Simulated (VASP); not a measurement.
Set up this calculation in VASP 6.6.1, as the native input.

```
Task                   : single point
Functional             : PBEsol
Potentials or basis    : VASP PAW PBE potentials, release 64 (Lu, Cd)
Cutoff                 : 520 eV
k mesh                 : 10 × 10 × 10
Occupations            : fermi-dirac, width 0.08 eV
Spin                   : non-collinear spin, zero start, spin-orbit coupling
Starting moments       : [[0.0, 0.0, 0.0], [0.0, 0.0, 0.0]] μB
Dipole correction      : no
Further INCAR settings : ALGO = Normal; EDIFF = 1e-06; NBANDS = 49
```

The structure of LuCd lies in POSCAR:

```
LuCd
1.0
    3.6089642733      0.0000000000      0.0000000000
    0.0000000000      3.6089642733      0.0000000000
    0.0000000000      0.0000000000      3.6089642733
Lu Cd
1 1
Direct
    0.5000000000      0.5000000000      0.5000000000
    0.0000000000      0.0000000000      0.0000000000
```

These files were run (other wordings do the same):

INCAR

```
PREC = Accurate
ENCUT = 520
EDIFF = 1E-6
ISMEAR = -1
SIGMA = 0.08
LREAL = False
LASPH = True
NELM = 150
ALGO = Normal
ISIF = 2
LWAVE = False
LCHARG = False
MAGMOM = 0 0 0 0 0 0
LORBIT = 11
LSORBIT = True
GGA_COMPAT = False
LORBMOM = True
GGA = PS
NBANDS = 49
```

KPOINTS

```
Automatic mesh
0
Gamma
  10 10 10
```

Potentials or basis: VASP PAW PBE potentials, release 64 (Lu, Cd).

Command:

```bash
$ cat potpaw_PBE.64/Lu/POTCAR potpaw_PBE.64/Cd/POTCAR > POTCAR
$ mpirun -np 1 vasp_ncl > vasp.out
```

Results of the run:

```
Pressure                                              : -0.1 GPa
Net moment                                            : 0.00 μB per cell
Valence electrons inside the program's atomic spheres : Lu 23.10; Cd 10.43
```

Caveat: the PAW data sets were made with another functional, which shifts forces and pressure a little.

Wall time 5.1 min on 1 thread of Oxide Virtual Turin-like Processor (shared host), peak memory 0.35 GiB.
